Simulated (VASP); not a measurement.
# ScIr2 (Fd-3m) in VASP: notebook

Runs on ScIr2. Level: r2SCAN. Tasks: single point.

Everything below comes from runs of VASP 6.6.1. Logs are shortened: lines on timing, memory, paths and dates and some standing lists are left out, and cuts for length are marked.

### Step 1. The cell of the first run

It takes space group Fd-3m (No. 227, cubic). Conventional cell: a = 7.052 Å, b = 7.052 Å, c = 7.052 Å, α = 90.00°, β = 90.00°, γ = 90.00°. Sc (site symmetry -43m) has 12 Ir at 2.92 Å and 4 Sc at 3.05 Å within 3.9 Å. Ir (site symmetry -3m) has 6 Ir at 2.49 Å and 6 Sc at 2.92 Å within 3.3 Å.

### Step 2. Single point, r2SCAN (14.61 Å³/atom)

Input file POSCAR:

```
ScIr2
1.0
    0.0000000000      3.5259754937      3.5259754937
    3.5259754937      0.0000000000      3.5259754937
    3.5259754937      3.5259754937      0.0000000000
Sc Ir
2 4
Direct
    0.5000000000      0.5000000000      0.5000000000
    0.7500000000      0.7500000000      0.7500000000
    0.1250000000      0.1250000000      0.1250000000
    0.6250000000      0.1250000000      0.1250000000
    0.1250000000      0.1250000000      0.6250000000
    0.1250000000      0.6250000000      0.1250000000
```

Input file INCAR.step1:

```
SYSTEM = ScIr2
PREC = Accurate
ENCUT = 520
ISMEAR = 0
SIGMA = 0.1
LREAL = .FALSE.
LASPH = .TRUE.
NELM = 100
NBANDS = 38
GGA = PE
ALGO = Normal
EDIFF = 1E-4
LWAVE = .TRUE.
LCHARG = .FALSE.
```

Input file INCAR.step2:

```
SYSTEM = ScIr2
PREC = Accurate
ENCUT = 520
EDIFF = 1E-7
ISMEAR = 0
SIGMA = 0.1
LREAL = .FALSE.
LASPH = .TRUE.
NELM = 100
ALGO = Normal
ISIF = 2
LWAVE = .FALSE.
LCHARG = .TRUE.
METAGGA = R2SCAN
LMIXTAU = .TRUE.
LELF = .TRUE.
LVHAR = .TRUE.
NBANDS = 38
ISTART = 1
```

Input file KPOINTS:

```
Automatic mesh
0
G
  8 8 8
  0 0 0
```

Potentials or basis: VASP PAW PBE potentials, release 64 (Sc_sv, Ir).

Run with:

```
$ cat potpaw_PBE.64/Sc_sv/POTCAR potpaw_PBE.64/Ir/POTCAR > POTCAR
$ cp INCAR.step1 INCAR
$ mpirun -np 1 vasp_std > vasp.out
$ cp INCAR.step2 INCAR
$ mpirun -np 1 vasp_std > vasp.out
```

OUTCAR:

```text
SYSTEM = ScIr2
   PREC = Accurate
   ENCUT = 520
   EDIFF = 1E-7
   ISMEAR = 0
   LREAL = .FALSE.
   LASPH = .TRUE.
   NELM = 100
   ISIF = 2
   METAGGA = R2SCAN
   ISTART = 1

 ion  position               nearest neighbor table
   1  0.500  0.500  0.500-   3 2.92   5 2.92   6 2.92   3 2.92   4 2.92   5 2.92   3 2.92   4 2.92
                             6 2.92   4 2.92   5 2.92   6 2.92   2 3.05   2 3.05   2 3.05   2 3.05
   2  0.750  0.750  0.750-   3 2.92   4 2.92   6 2.92   3 2.92   4 2.92   5 2.92   3 2.92   5 2.92
                             6 2.92   4 2.92   5 2.92   6 2.92   1 3.05   1 3.05   1 3.05   1 3.05
   3  0.125  0.125  0.125-   4 2.49   5 2.49   6 2.49   5 2.49   6 2.49   4 2.49   1 2.92   2 2.92
                             1 2.92   2 2.92   1 2.92   2 2.92
   4  0.625  0.125  0.125-   3 2.49   5 2.49   6 2.49   3 2.49   5 2.49   6 2.49   2 2.92   1 2.92
                             2 2.92   1 2.92   1 2.92   2 2.92
   5  0.125  0.125  0.625-   3 2.49   3 2.49   4 2.49   6 2.49   6 2.49   4 2.49   1 2.92   2 2.92
                             1 2.92   2 2.92   1 2.92   2 2.92
   6  0.125  0.625  0.125-   3 2.49   5 2.49   3 2.49   4 2.49   5 2.49   4 2.49   1 2.92   2 2.92
                             1 2.92   2 2.92   1 2.92   2 2.92

  LATTYP: Found a face centered cubic cell.
 ALAT       =     7.0519509874

  Lattice vectors:

 A1 = (   0.0000000000,   3.5259754937,   3.5259754937)
 A2 = (   3.5259754937,   0.0000000000,   3.5259754937)
 A3 = (   3.5259754937,   3.5259754937,   0.0000000000)

Analysis of symmetry for initial positions (statically):
=====================================================================
 Subroutine PRICEL returns:
 Original cell was already a primitive cell.

 Routine SETGRP: Setting up the symmetry group for a
 face centered cubic supercell.

 Subroutine GETGRP returns: Found 48 space group operations
 (whereof 24 operations were pure point group operations)
 out of a pool of 48 trial point group operations.

The static configuration has the point symmetry T_d .
 The point group associated with its full space group is O_h .

Analysis of symmetry for dynamics (positions and initial velocities):
=====================================================================
 Subroutine PRICEL returns:
 Original cell was already a primitive cell.

 Routine SETGRP: Setting up the symmetry group for a
 face centered cubic supercell.

 Subroutine GETGRP returns: Found 48 space group operations
 (whereof 24 operations were pure point group operations)
 out of a pool of 48 trial point group operations.

The dynamic configuration has the point symmetry T_d .
 The point group associated with its full space group is O_h .

 Subroutine INISYM returns: Found 48 space group operations
 (whereof 24 operations are pure point group operations),
 and found     1 'primitive' translations

----------------------------------------------------------------------------------------

                                     Primitive cell

  volume of cell :      87.6734

  direct lattice vectors                    reciprocal lattice vectors
     0.000000000  3.525975494  3.525975494    -0.141804729  0.141804729  0.141804729
     3.525975494  0.000000000  3.525975494     0.141804729 -0.141804729  0.141804729
     3.525975494  3.525975494  0.000000000     0.141804729  0.141804729 -0.141804729

  length of vectors
     4.986482364  4.986482364  4.986482364     0.245612996  0.245612996  0.245612996

  position of ions in fractional coordinates (direct lattice)
     0.500000000  0.500000000  0.500000000
     0.750000000  0.750000000  0.750000000
     0.125000000  0.125000000  0.125000000
     0.625000000  0.125000000  0.125000000
     0.125000000  0.125000000  0.625000000
     0.125000000  0.625000000  0.125000000

  ion indices of the primitive-cell ions
   primitive index   ion index
                 1           1
                 2           2
                 3           3
                 4           4
                 5           5
                 6           6

----------------------------------------------------------------------------------------

 KPOINTS: Automatic mesh

Automatic generation of k-mesh.
 Grid dimensions read from file:
 generate k-points for:    8    8    8

 Generating k-lattice:

  Cartesian coordinates                     Fractional coordinates (reciprocal lattice)
    -0.017725591  0.017725591  0.017725591     0.125000000  0.000000000  0.000000000
     0.017725591 -0.017725591  0.017725591     0.000000000  0.125000000  0.000000000
     0.017725591  0.017725591 -0.017725591     0.000000000  0.000000000  0.125000000

  Length of vectors
     0.030701624  0.030701624  0.030701624

  Shift w.r.t. Gamma in fractional coordinates (k-lattice)
     0.000000000  0.000000000  0.000000000

 Subroutine IBZKPT returns following result:
 ===========================================

 Found     29 irreducible k-points:

 Following reciprocal coordinates:
            Coordinates               Weight
  0.000000  0.000000  0.000000      1.000000
  0.125000  0.000000  0.000000      8.000000
  0.250000  0.000000  0.000000      8.000000
  0.375000  0.000000  0.000000      8.000000
  0.500000  0.000000  0.000000      4.000000
  0.125000  0.125000  0.000000      6.000000
[... 16 lines left out ...]
  0.500000  0.250000  0.125000     48.000000
 -0.375000  0.250000  0.125000     24.000000
 [... further k-points ...]
   k-points           NKPTS =     29   k-points in BZ     NKDIM =     29   number of bands    NBANDS=     38
   number of dos      NEDOS =    301   number of ions     NIONS =      6
   total plane-waves  NPLWV =  64000
   dimension x,y,z NGX =    40 NGY =   40 NGZ =   40
   dimension x,y,z NGXF=    80 NGYF=   80 NGZF=   80
   ions per type =               2   4
   NGX,Y,Z   is equivalent  to a cutoff of  13.34, 13.34, 13.34 a.u.
   NGXF,Y,Z  is equivalent  to a cutoff of  26.67, 26.67, 26.67 a.u.
 SYSTEM =  ScIr2
   PREC   = accura    normal or accurate (medium, high low for compatibility)
   ISTART =      1    job   : 0-new  1-cont  2-samecut
   ICHARG =      0    charge: 1-file 2-atom 10-const
   ISPIN  =      1    spin polarized calculation?
   LNONCOLLINEAR =      F non collinear calculations
   LSORBIT =      F    spin-orbit coupling
   LASPH  =      T    aspherical Exc in radial PAW
   ENCUT  =  520.0 eV  38.22 Ry    6.18 a.u.   9.27  9.27  9.27*2*pi/ulx,y,z
   NELM   =    100;   NELMIN=  2; NELMDL=  0     # of ELM steps
   EDIFF  = 0.1E-06   stopping-criterion for ELM
   LREAL  =      F    real-space projection
   EDIFFG = 0.1E-05   stopping-criterion for IOM
   NSW    =      0    number of steps for IOM
   IBRION =     -1    ionic relax: 0-MD 1-quasi-New 2-CG
   NFREE  =      0    steps in history (QN), initial steepest desc. (CG)
   ISIF   =      2    stress and relaxation
   ISYM   =      2    0-nonsym 1-usesym 2-fastsym
   POTIM  = 0.5000    time-step for ionic-motion
   TEBEG  =    0.0;   TEEND  =   0.0 temperature during run
   PSTRESS=    0.0 pullay stress
   NELECT =      58.0000    total number of electrons
   NUPDOWN=      -1.0000    fix difference up-down
   EMIN   =  10.00;   EMAX   =-10.00  energy-range for DOS
   EFERMI =   0.00;   METHOD = LEGACY
   ISMEAR =     0;   SIGMA  =   0.10  broadening in eV -4-tet -1-fermi 0-gaus
   EFERMI_NEDOS =   21; number of points for ismear=-14 and -15
   IALGO  =     38    algorithm
   IMIX   =      4    mixing-type and parameters
     AMIX     =   0.40;   BMIX     =  1.00
     AMIX_MAG =   1.60;   BMIX_MAG =  1.00
  volume/ion in A,a.u.               =      14.61        98.61
  Fermi-wavevector in a.u.,A,eV,Ry     =   1.426466  2.695631 27.685221  2.034806
  Thomas-Fermi vector in A             =   2.546740
   LORBIT       =      0    0 simple, 1 ext, 2 COOP (PROOUT), +10 PAW based schemes
   METAGGA = R2SCAN    functional components
   LHFCALC =     F    Hartree Fock is set to
   AEXX    =    0.0000 exact exchange contribution
   IVDW    =     0    specifies the selected vdW correction
   LEPSILON=     F    determine dielectric tensor
   LRPA    =     F    only Hartree local field effects (RPA)
 non-spin polarized calculation
 Gauss-broadening in eV      SIGMA  =   0.10
  energy-cutoff  :      520.00
  volume of cell :       87.67
 maximum number of plane-waves:      2397
 NGX is ok and might be reduce to    40
   NGX = 19   NGY = 19   NGZ = 19

 number of electron      58.0000005 magnetization

 Free energy of the ion-electron system (eV)
  ---------------------------------------------------
  ext. energy  EPLUGINS =         0.00000000
  ---------------------------------------------------
  free energy    TOTEN  =      -235.69512095 eV

  energy without entropy =     -235.67806319  energy(sigma->0) =     -235.68659207

 E-fermi :   9.1762     XC(G=0): -14.2952

 val. band max:        9.1726288501   @ k =   0.1250   0.1250   0.0000
 cond. band min:       9.1807905880   @ k =   0.2500   0.1250   0.0000
 fundamental gap:      0.0081617380
 Fermi energy:         9.1762085045

 k-point     1 :       0.0000    0.0000    0.0000
  band No.  band energies     occupation
      1     -42.3453      2.00000
      2     -42.2543      2.00000
      3     -20.1335      2.00000
      4     -20.1335      2.00000
      5     -20.1335      2.00000
      6     -19.9170      2.00000
[... 30 lines left out ...]
     37      12.5379      0.00000
     38      12.5379      0.00000

 k-point     2 :       0.1250    0.0000    0.0000
  band No.  band energies     occupation
      1     -42.3425      2.00000
      2     -42.2569      2.00000
      3     -20.1358      2.00000
      4     -20.1358      2.00000
      5     -20.1305      2.00000
      6     -19.9220      2.00000
[... 30 lines left out ...]
     37      12.3310      0.00000
     38      12.5377      0.00000
[... 859 lines left out ...]
     37      12.2221      0.00000
     38      12.7242      0.00000

 k-point    24 :      -0.3750    0.2500    0.1250
  band No.  band energies     occupation
      1     -42.3147      2.00000
      2     -42.2837      2.00000
      3     -20.1815      2.00000
      4     -20.1580      2.00000
      5     -20.0842      2.00000
      6     -19.9676      2.00000
[... 30 lines left out ...]
     37      12.3155      0.00000
     38      12.5043      0.00000

 [... further k-points ...]

------------------------ aborting loop because EDIFF is reached ----------------------------------------

  FORCE on cell =-STRESS in cart. coord.  units (eV):
  Direction    XX          YY          ZZ          XY          YZ          ZX
  --------------------------------------------------------------------------------------
  -------------------------------------------------------------------------------------
  Total       23.4234200     23.4234200     23.4234200     -0.0000000     -0.0000000      0.0000000
  in kB      428.0485444    428.0485444    428.0485444     -0.0000000     -0.0000000      0.0000000
  external PRESSURE =     428.0485444 kB  Pullay stress =       0.0000000 kB

 VOLUME and BASIS-vectors are now :
 -----------------------------------------------------------------------------
  energy-cutoff  :      520.00
  volume of cell :       87.67
      direct lattice vectors                 reciprocal lattice vectors
     0.000000000  3.525975494  3.525975494    -0.141804729  0.141804729  0.141804729
     3.525975494  0.000000000  3.525975494     0.141804729 -0.141804729  0.141804729
     3.525975494  3.525975494  0.000000000     0.141804729  0.141804729 -0.141804729

 POSITION                                       TOTAL-FORCE (eV/Angst)
 -----------------------------------------------------------------------------------
      3.52598      3.52598      3.52598         0.000000      0.000000      0.000000
      5.28896      5.28896      5.28896        -0.000000     -0.000000     -0.000000
      0.88149      0.88149      0.88149        -0.000000     -0.000000      0.000000
      0.88149      2.64448      2.64448         0.000000     -0.000000      0.000000
      2.64448      2.64448      0.88149         0.000000     -0.000000      0.000000
      2.64448      0.88149      2.64448         0.000000     -0.000000      0.000000
 -----------------------------------------------------------------------------------
    total drift:                               -0.000000     -0.000000      0.000000

  FREE ENERGIE OF THE ION-ELECTRON SYSTEM (eV)
  ---------------------------------------------------
  free  energy   TOTEN  =      -235.6951209454 eV

  energy  without entropy=     -235.6780631867  energy(sigma->0) =     -235.68659207
```

Run time: 3.5 min. Hardware: 1 thread of Intel Xeon 6975P-C (Granite Rapids), shared host; peak memory 0.3 GiB.

What came out:

- Free energy: -235.6951 eV
- Pressure: 42.8 GPa
- Band gap on the k mesh: zero (bands 29 and 30 overlap by 0.82 eV)

Caveat: the cell stands under pressure; the PAW data sets were made with another functional, which shifts forces and pressure a little; spin-orbit coupling is left out, which moves the levels of the heavy elements.

(Continued in part 2 of 2.)
